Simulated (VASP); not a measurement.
# Rb2PdC2 (P-3m1) in VASP: further runs, part 2 of 2

VASP 6.6.1. Earlier steps stand in the parts before.

### Step 3. Single point, r2SCAN

This run uses another cell than the first one, of 26.46 Å³/atom.

POSCAR

```
Rb2PdC2
1.0
    5.3845586430      0.0000000000      0.0000000000
   -2.6922793215      4.6631645730      0.0000000000
    0.0000000000      0.0000000000      5.2694988833
Rb Pd C
2 1 2
Direct
    0.3333333333      0.6666666667      0.2835134011
    0.6666666667      0.3333333333      0.7164865989
    0.0000000000      0.0000000000      0.0000000000
    0.0000000000      0.0000000000      0.3802217295
    0.0000000000      0.0000000000      0.6197782705
```

INCAR.step1

```
ALGO = Normal ; EDIFF = 1E-4
ENCUT = 520 ; GGA = PE
ISMEAR = 0 ; LASPH = T
LCHARG = F ; LREAL = F
LWAVE = T ; NBANDS = 26
NELM = 60 ; PREC = Accurate
SIGMA = 0.02
```

INCAR.step2

```
ALGO = Normal ; EDIFF = 1E-6
ENCUT = 520 ; ISIF = 2
ISMEAR = 0 ; ISTART = 1
LASPH = T ; LCHARG = F
LMIXTAU = T ; LREAL = F
LWAVE = F ; METAGGA = R2SCAN
NBANDS = 26 ; NELM = 60
PREC = Accurate ; SIGMA = 0.02
```

KPOINTS

```
k-points
0
Gamma
  6 6 6
```

Potentials or basis: VASP PAW PBE potentials, release 64 (Rb_sv, Pd, C).

On the command line:

```sh
> cat potpaw_PBE.64/Rb_sv/POTCAR potpaw_PBE.64/Pd/POTCAR potpaw_PBE.64/C/POTCAR > POTCAR
> cp INCAR.step1 INCAR
> mpirun -np 1 vasp_std > vasp.out
> cp INCAR.step2 INCAR
> mpirun -np 1 vasp_std > vasp.out
```

OUTCAR:

```text
EDIFF = 1E-6
   ENCUT = 520
   ISIF = 2
   ISMEAR = 0
   ISTART = 1
   LASPH = T
   LREAL = F
   METAGGA = R2SCAN
   NELM = 60
   PREC = Accurate

 ion  position               nearest neighbor table
   1  0.333  0.667  0.284-   4 3.15   4 3.15   4 3.15   3 3.45   3 3.45   3 3.45   5 3.58   5 3.58
                             5 3.58   2 3.86   2 3.86   2 3.86   2 4.31   2 4.31   2 4.31
   2  0.667  0.333  0.716-   5 3.15   5 3.15   5 3.15   3 3.45   3 3.45   3 3.45   4 3.58   4 3.58
                             4 3.58   1 3.86   1 3.86   1 3.86   1 4.31   1 4.31   1 4.31
   3  0.000  0.000  0.000-   4 2.00   5 2.00   1 3.45   2 3.45   1 3.45   2 3.45   2 3.45   1 3.45

   4  0.000  0.000  0.380-   5 1.26   3 2.00   1 3.15   1 3.15   1 3.15   2 3.58   2 3.58   2 3.58

   5  0.000  0.000  0.620-   4 1.26   3 2.00   2 3.15   2 3.15   2 3.15   1 3.58   1 3.58   1 3.58

  LATTYP: Found a hexagonal cell.
 ALAT       =     5.3845586430
 C/A-ratio  =     0.9786315337

  Lattice vectors:

 A1 = (   5.3845586430,   0.0000000000,   0.0000000000)
 A2 = (  -2.6922793215,   4.6631645730,   0.0000000000)
 A3 = (   0.0000000000,   0.0000000000,   5.2694988833)

Analysis of symmetry for initial positions (statically):
=====================================================================
 Subroutine PRICEL returns:
 Original cell was already a primitive cell.

 Routine SETGRP: Setting up the symmetry group for a
 hexagonal supercell.

 Subroutine GETGRP returns: Found 12 space group operations
 (whereof 12 operations were pure point group operations)
 out of a pool of 24 trial point group operations.

The static configuration has the point symmetry D_3d.

Analysis of symmetry for dynamics (positions and initial velocities):
=====================================================================
 Subroutine PRICEL returns:
 Original cell was already a primitive cell.

 Routine SETGRP: Setting up the symmetry group for a
 hexagonal supercell.

 Subroutine GETGRP returns: Found 12 space group operations
 (whereof 12 operations were pure point group operations)
 out of a pool of 24 trial point group operations.

The dynamic configuration has the point symmetry D_3d.

 Subroutine INISYM returns: Found 12 space group operations
 (whereof 12 operations are pure point group operations),
 and found     1 'primitive' translations

----------------------------------------------------------------------------------------

                                     Primitive cell

  volume of cell :     132.3123

  direct lattice vectors                    reciprocal lattice vectors
     5.384558643  0.000000000  0.000000000     0.185716243  0.107223323  0.000000000
    -2.692279322  4.663164573  0.000000000     0.000000000  0.214446645  0.000000000
     0.000000000  0.000000000  5.269498883     0.000000000  0.000000000  0.189771366

  length of vectors
     5.384558643  5.384558643  5.269498883     0.214446645  0.214446645  0.189771366

  position of ions in fractional coordinates (direct lattice)
     0.333333333  0.666666667  0.283513401
     0.666666667  0.333333333  0.716486599
     0.000000000  0.000000000  0.000000000
     0.000000000  0.000000000  0.380221730
[... 34 lines left out ...]
 Found     34 irreducible k-points:

 Following reciprocal coordinates:
            Coordinates               Weight
  0.000000  0.000000  0.000000      1.000000
  0.166667  0.000000  0.000000      6.000000
  0.333333  0.000000  0.000000      6.000000
  0.500000  0.000000  0.000000      3.000000
  0.166667  0.166667  0.000000      6.000000
  0.333333  0.166667  0.000000     12.000000
[... 16 lines left out ...]
  0.500000  0.000000  0.333333      6.000000
  0.166667  0.166667  0.333333     12.000000
 [... further k-points ...]
   k-points           NKPTS =     34   k-points in BZ     NKDIM =     34   number of bands    NBANDS=     26
   number of dos      NEDOS =    301   number of ions     NIONS =      5
   total plane-waves  NPLWV =  64000
   dimension x,y,z NGX =    40 NGY =   40 NGZ =   40
   dimension x,y,z NGXF=    80 NGYF=   80 NGZF=   80
   ions per type =               2   1   2
   NGX,Y,Z   is equivalent  to a cutoff of  12.35, 12.35, 12.62 a.u.
   NGXF,Y,Z  is equivalent  to a cutoff of  24.70, 24.70, 25.24 a.u.
 SYSTEM =  unknown system
   PREC   = accura    normal or accurate (medium, high low for compatibility)
   ISTART =      1    job   : 0-new  1-cont  2-samecut
   ICHARG =      0    charge: 1-file 2-atom 10-const
   ISPIN  =      1    spin polarized calculation?
   LNONCOLLINEAR =      F non collinear calculations
   LSORBIT =      F    spin-orbit coupling
   LASPH  =      T    aspherical Exc in radial PAW
   ENCUT  =  520.0 eV  38.22 Ry    6.18 a.u.  10.01 10.01  9.80*2*pi/ulx,y,z
   NELM   =     60;   NELMIN=  2; NELMDL=  0     # of ELM steps
   EDIFF  = 0.1E-05   stopping-criterion for ELM
   LREAL  =      F    real-space projection
   EDIFFG = 0.1E-04   stopping-criterion for IOM
   NSW    =      0    number of steps for IOM
   IBRION =     -1    ionic relax: 0-MD 1-quasi-New 2-CG
   NFREE  =      0    steps in history (QN), initial steepest desc. (CG)
   ISIF   =      2    stress and relaxation
   ISYM   =      2    0-nonsym 1-usesym 2-fastsym
   POTIM  = 0.5000    time-step for ionic-motion
   TEBEG  =    0.0;   TEEND  =   0.0 temperature during run
   PSTRESS=    0.0 pullay stress
   NELECT =      36.0000    total number of electrons
   NUPDOWN=      -1.0000    fix difference up-down
   EMIN   =  10.00;   EMAX   =-10.00  energy-range for DOS
   EFERMI =   0.00;   METHOD = LEGACY
   ISMEAR =     0;   SIGMA  =   0.02  broadening in eV -4-tet -1-fermi 0-gaus
   EFERMI_NEDOS =   21; number of points for ismear=-14 and -15
   IALGO  =     38    algorithm
   IMIX   =      4    mixing-type and parameters
     AMIX     =   0.40;   BMIX     =  1.00
     AMIX_MAG =   1.60;   BMIX_MAG =  1.00
  volume/ion in A,a.u.               =      26.46       178.58
  Fermi-wavevector in a.u.,A,eV,Ry     =   1.060821  2.004662 15.311208  1.125342
  Thomas-Fermi vector in A             =   2.196216
   LORBIT       =      0    0 simple, 1 ext, 2 COOP (PROOUT), +10 PAW based schemes
   METAGGA = R2SCAN    functional components
   LHFCALC =     F    Hartree Fock is set to
   AEXX    =    0.0000 exact exchange contribution
   IVDW    =     0    specifies the selected vdW correction
   LEPSILON=     F    determine dielectric tensor
   LRPA    =     F    only Hartree local field effects (RPA)
 non-spin polarized calculation
 Gauss-broadening in eV      SIGMA  =   0.02
  energy-cutoff  :      520.00
  volume of cell :      132.31
 maximum number of plane-waves:      3588
   NGX = 21   NGY = 21   NGZ = 19

 number of electron      36.0000004 magnetization

 Free energy of the ion-electron system (eV)
  ---------------------------------------------------
  ext. energy  EPLUGINS =         0.00000000
  ---------------------------------------------------
  free energy    TOTEN  =       -70.90425665 eV

  energy without entropy =      -70.90425665  energy(sigma->0) =      -70.90425665

 E-fermi :   1.4219     XC(G=0):  -8.5824

 val. band max:        1.2409000718   @ k =   0.5000   0.0000   0.5000
 cond. band min:       2.9434434166   @ k =   0.5000   0.0000   0.5000
 fundamental gap:      1.7025433448
 Fermi energy:         1.4219433864

 k-point     1 :       0.0000    0.0000    0.0000
  band No.  band energies     occupation
      1     -26.7262      2.00000
      2     -26.6458      2.00000
      3     -12.7701      2.00000
      4     -10.5052      2.00000
      5     -10.3656      2.00000
      6     -10.3656      2.00000
[... 685 lines left out ...]
     25       7.4944      0.00000
     26       7.9216      0.00000

 [... further k-points ...]

------------------------ aborting loop because EDIFF is reached ----------------------------------------

  FORCE on cell =-STRESS in cart. coord.  units (eV):
  Direction    XX          YY          ZZ          XY          YZ          ZX
  --------------------------------------------------------------------------------------
  -------------------------------------------------------------------------------------
  Total        0.0377010      0.0377010      0.0894606      0.0000000      0.0000000      0.0000000
  in kB        0.4565238      0.4565238      1.0832835      0.0000000      0.0000000      0.0000000
  external PRESSURE =       0.6654437 kB  Pullay stress =       0.0000000 kB

 VOLUME and BASIS-vectors are now :
 -----------------------------------------------------------------------------
  energy-cutoff  :      520.00
  volume of cell :      132.31
      direct lattice vectors                 reciprocal lattice vectors
     5.384558643  0.000000000  0.000000000     0.185716243  0.107223323  0.000000000
    -2.692279322  4.663164573  0.000000000     0.000000000  0.214446645  0.000000000
     0.000000000  0.000000000  5.269498883     0.000000000  0.000000000  0.189771366

 POSITION                                       TOTAL-FORCE (eV/Angst)
 -----------------------------------------------------------------------------------
     -0.00000      3.10878      1.49397        -0.000000      0.000000      0.002157
      2.69228      1.55439      3.77553         0.000000     -0.000000     -0.002157
      0.00000      0.00000      0.00000         0.000000      0.000000      0.000000
      0.00000      0.00000      2.00358        -0.000000     -0.000000     -0.192860
      0.00000      0.00000      3.26592         0.000000      0.000000      0.192860
 -----------------------------------------------------------------------------------
    total drift:                                0.000000     -0.000000     -0.000000

  FREE ENERGIE OF THE ION-ELECTRON SYSTEM (eV)
  ---------------------------------------------------
  free  energy   TOTEN  =       -70.9042566474 eV

  energy  without entropy=      -70.9042566474  energy(sigma->0) =      -70.90425665
```

It took 2.9 min on 1 thread of Intel Xeon 6975P-C (Granite Rapids), shared host; peak memory 0.33 GiB.

Results:

- Free energy: -70.9043 eV
- Pressure: 0.1 GPa
- Largest force: 0.193 eV/Å
- Band gap on the k mesh: 1.70 eV

Forces on the atoms (eV/Å):
```
Rb   0.000  0.000  0.002
Rb   0.000  0.000 -0.002
Pd   0.000  0.000  0.000
C    0.000  0.000 -0.193
C    0.000  0.000  0.193
```

Caveat: the PAW data sets were made with another functional, which shifts forces and pressure a little. r2SCAN opens gaps a little over a GGA but as a rule still falls short of measured ones.

### Step 4. Single point, r2SCAN (27.26 Å³/atom)

This run uses another cell than the first one, of 27.26 Å³/atom.

POSCAR

```
Rb2PdC2
1.0
    5.4591224719      0.0000000000      0.0000000000
   -2.7295612360      4.7277387431      0.0000000000
    0.0000000000      0.0000000000      5.2803302890
Rb Pd C
2 1 2
Direct
    0.3333333333      0.6666666667      0.2826098549
    0.6666666667      0.3333333333      0.7173901451
    0.0000000000      0.0000000000      0.0000000000
    0.0000000000      0.0000000000      0.3803092586
    0.0000000000      0.0000000000      0.6196907414
```

INCAR.step1

```
PREC = Accurate
ENCUT = 520
ISMEAR = 0
SIGMA = 0.02
LREAL = False
LASPH = True
NELM = 80
NBANDS = 26
GGA = PE
ALGO = Normal
EDIFF = 1E-4
LWAVE = True
LCHARG = False
```

INCAR.step2

```
PREC = Accurate
ENCUT = 520
EDIFF = 1E-6
ISMEAR = 0
SIGMA = 0.02
LREAL = False
LASPH = True
NELM = 80
ALGO = Normal
ISIF = 2
LWAVE = False
LCHARG = False
METAGGA = R2SCAN
LMIXTAU = True
NBANDS = 26
ISTART = 1
```

KPOINTS

```
Automatic mesh
0
Gamma
  6 6 6
```

Potentials or basis: VASP PAW PBE potentials, release 64 (Rb_sv, Pd, C).

On the command line:

```sh
> cat potpaw_PBE.64/Rb_sv/POTCAR potpaw_PBE.64/Pd/POTCAR potpaw_PBE.64/C/POTCAR > POTCAR
> cp INCAR.step1 INCAR
> mpirun -np 1 vasp_std > vasp.out
> cp INCAR.step2 INCAR
> mpirun -np 1 vasp_std > vasp.out
```

OUTCAR:

```text
PREC = Accurate
   ENCUT = 520
   EDIFF = 1E-6
   ISMEAR = 0
   LREAL = False
   LASPH = True
   NELM = 80
   ISIF = 2
   METAGGA = R2SCAN
   ISTART = 1

 ion  position               nearest neighbor table
   1  0.333  0.667  0.283-   4 3.19   4 3.19   4 3.19   3 3.49   3 3.49   3 3.49   5 3.62   5 3.62
                             5 3.62   2 3.90   2 3.90   2 3.90   2 4.34   2 4.34   2 4.34
   2  0.667  0.333  0.717-   5 3.19   5 3.19   5 3.19   3 3.49   3 3.49   3 3.49   4 3.62   4 3.62
                             4 3.62   1 3.90   1 3.90   1 3.90   1 4.34   1 4.34   1 4.34
   3  0.000  0.000  0.000-   4 2.01   5 2.01   1 3.49   2 3.49   2 3.49   1 3.49   2 3.49   1 3.49

   4  0.000  0.000  0.380-   5 1.26   3 2.01   1 3.19   1 3.19   1 3.19   2 3.62   2 3.62   2 3.62

   5  0.000  0.000  0.620-   4 1.26   3 2.01   2 3.19   2 3.19   2 3.19   1 3.62   1 3.62   1 3.62

  LATTYP: Found a hexagonal cell.
 ALAT       =     5.4591224719
 C/A-ratio  =     0.9672489152

  Lattice vectors:

 A1 = (   5.4591224719,   0.0000000000,   0.0000000000)
 A2 = (  -2.7295612360,   4.7277387431,   0.0000000000)
 A3 = (   0.0000000000,   0.0000000000,   5.2803302890)

Analysis of symmetry for initial positions (statically):
[... 184 lines left out ...]
 fundamental gap:      1.6709019107
 Fermi energy:         1.3338680764

 k-point     1 :       0.0000    0.0000    0.0000
  band No.  band energies     occupation
      1     -26.9148      2.00000
      2     -26.8438      2.00000
      3     -12.8426      2.00000
      4     -10.6783      2.00000
      5     -10.5414      2.00000
      6     -10.5414      2.00000
[... 685 lines left out ...]
     25       7.2943      0.00000
     26       7.6831      0.00000

 [... further k-points ...]

------------------------ aborting loop because EDIFF is reached ----------------------------------------

  FORCE on cell =-STRESS in cart. coord.  units (eV):
  Direction    XX          YY          ZZ          XY          YZ          ZX
  --------------------------------------------------------------------------------------
  -------------------------------------------------------------------------------------
  Total       -0.5820506     -0.5820506     -0.5169043      0.0000000      0.0000000      0.0000000
  in kB       -6.8428018     -6.8428018     -6.0769170      0.0000000      0.0000000      0.0000000
  external PRESSURE =      -6.5875069 kB  Pullay stress =       0.0000000 kB

 VOLUME and BASIS-vectors are now :
 -----------------------------------------------------------------------------
  energy-cutoff  :      520.00
  volume of cell :      136.28
      direct lattice vectors                 reciprocal lattice vectors
     5.459122472  0.000000000  0.000000000     0.183179624  0.105758805  0.000000000
    -2.729561236  4.727738743  0.000000000     0.000000000  0.211517610  0.000000000
     0.000000000  0.000000000  5.280330289     0.000000000  0.000000000  0.189382093

 POSITION                                       TOTAL-FORCE (eV/Angst)
 -----------------------------------------------------------------------------------
     -0.00000      3.15183      1.49227        -0.000000     -0.000000      0.003894
      2.72956      1.57591      3.78806        -0.000000      0.000000     -0.003894
      0.00000      0.00000      0.00000        -0.000000      0.000000      0.000000
      0.00000      0.00000      2.00816         0.000000     -0.000000     -0.197328
      0.00000      0.00000      3.27217         0.000000      0.000000      0.197328
 -----------------------------------------------------------------------------------
    total drift:                               -0.000000     -0.000000     -0.000000

  FREE ENERGIE OF THE ION-ELECTRON SYSTEM (eV)
  ---------------------------------------------------
  free  energy   TOTEN  =       -70.8966267093 eV

  energy  without entropy=      -70.8966267093  energy(sigma->0) =      -70.89662671
```

It took 3.6 min on 1 thread of Intel Xeon 6975P-C (Granite Rapids), shared host; peak memory 0.35 GiB.

Results:

```
Free energy            : -70.8966 eV
Pressure               : -0.7 GPa
Largest force          : 0.197 eV/Å
Band gap on the k mesh : 1.67 eV
```

Forces on the atoms (eV/Å):
```
Rb   0.000  0.000  0.004
Rb   0.000  0.000 -0.004
Pd   0.000  0.000  0.000
C    0.000  0.000 -0.197
C    0.000  0.000  0.197
```

Stress tensor (GPa, compression positive):
```
-0.68  0.00  0.00
 0.00 -0.68  0.00
 0.00  0.00 -0.61
```

Caveat: the PAW data sets were made with another functional, which shifts forces and pressure a little. A k mesh can miss the band edges.

### Step 5. Overview

| cell | gap on the mesh (eV) | pressure (GPa) | largest force (eV/Å) |
| --- | --- | --- | --- |
| a = 5.309, b = 5.309, c = 5.257 Å, angles 90.0, 90.0, 120.0°, 5 atoms | 1.74 | 0.9 | 0.19 |
| a = 5.385, b = 5.385, c = 5.269 Å, angles 90.0, 90.0, 120.0°, 5 atoms | 1.70 | 0.1 | 0.19 |
| a = 5.459, b = 5.459, c = 5.280 Å, angles 90.0, 90.0, 120.0°, 5 atoms | 1.67 | -0.7 | 0.20 |

Alike in all rows: task single point; level r2SCAN; potentials or basis VASP PAW PBE potentials, release 64 (Rb_sv, Pd, C); no spin polarisation; k mesh 6 × 6 × 6; cutoff (eV) 520; smearing gaussian 0.02 eV.

Caveats: the PAW data sets were made with another functional, which shifts forces and pressure a little.

Absolute energies hang on the potentials; compare differences alone.
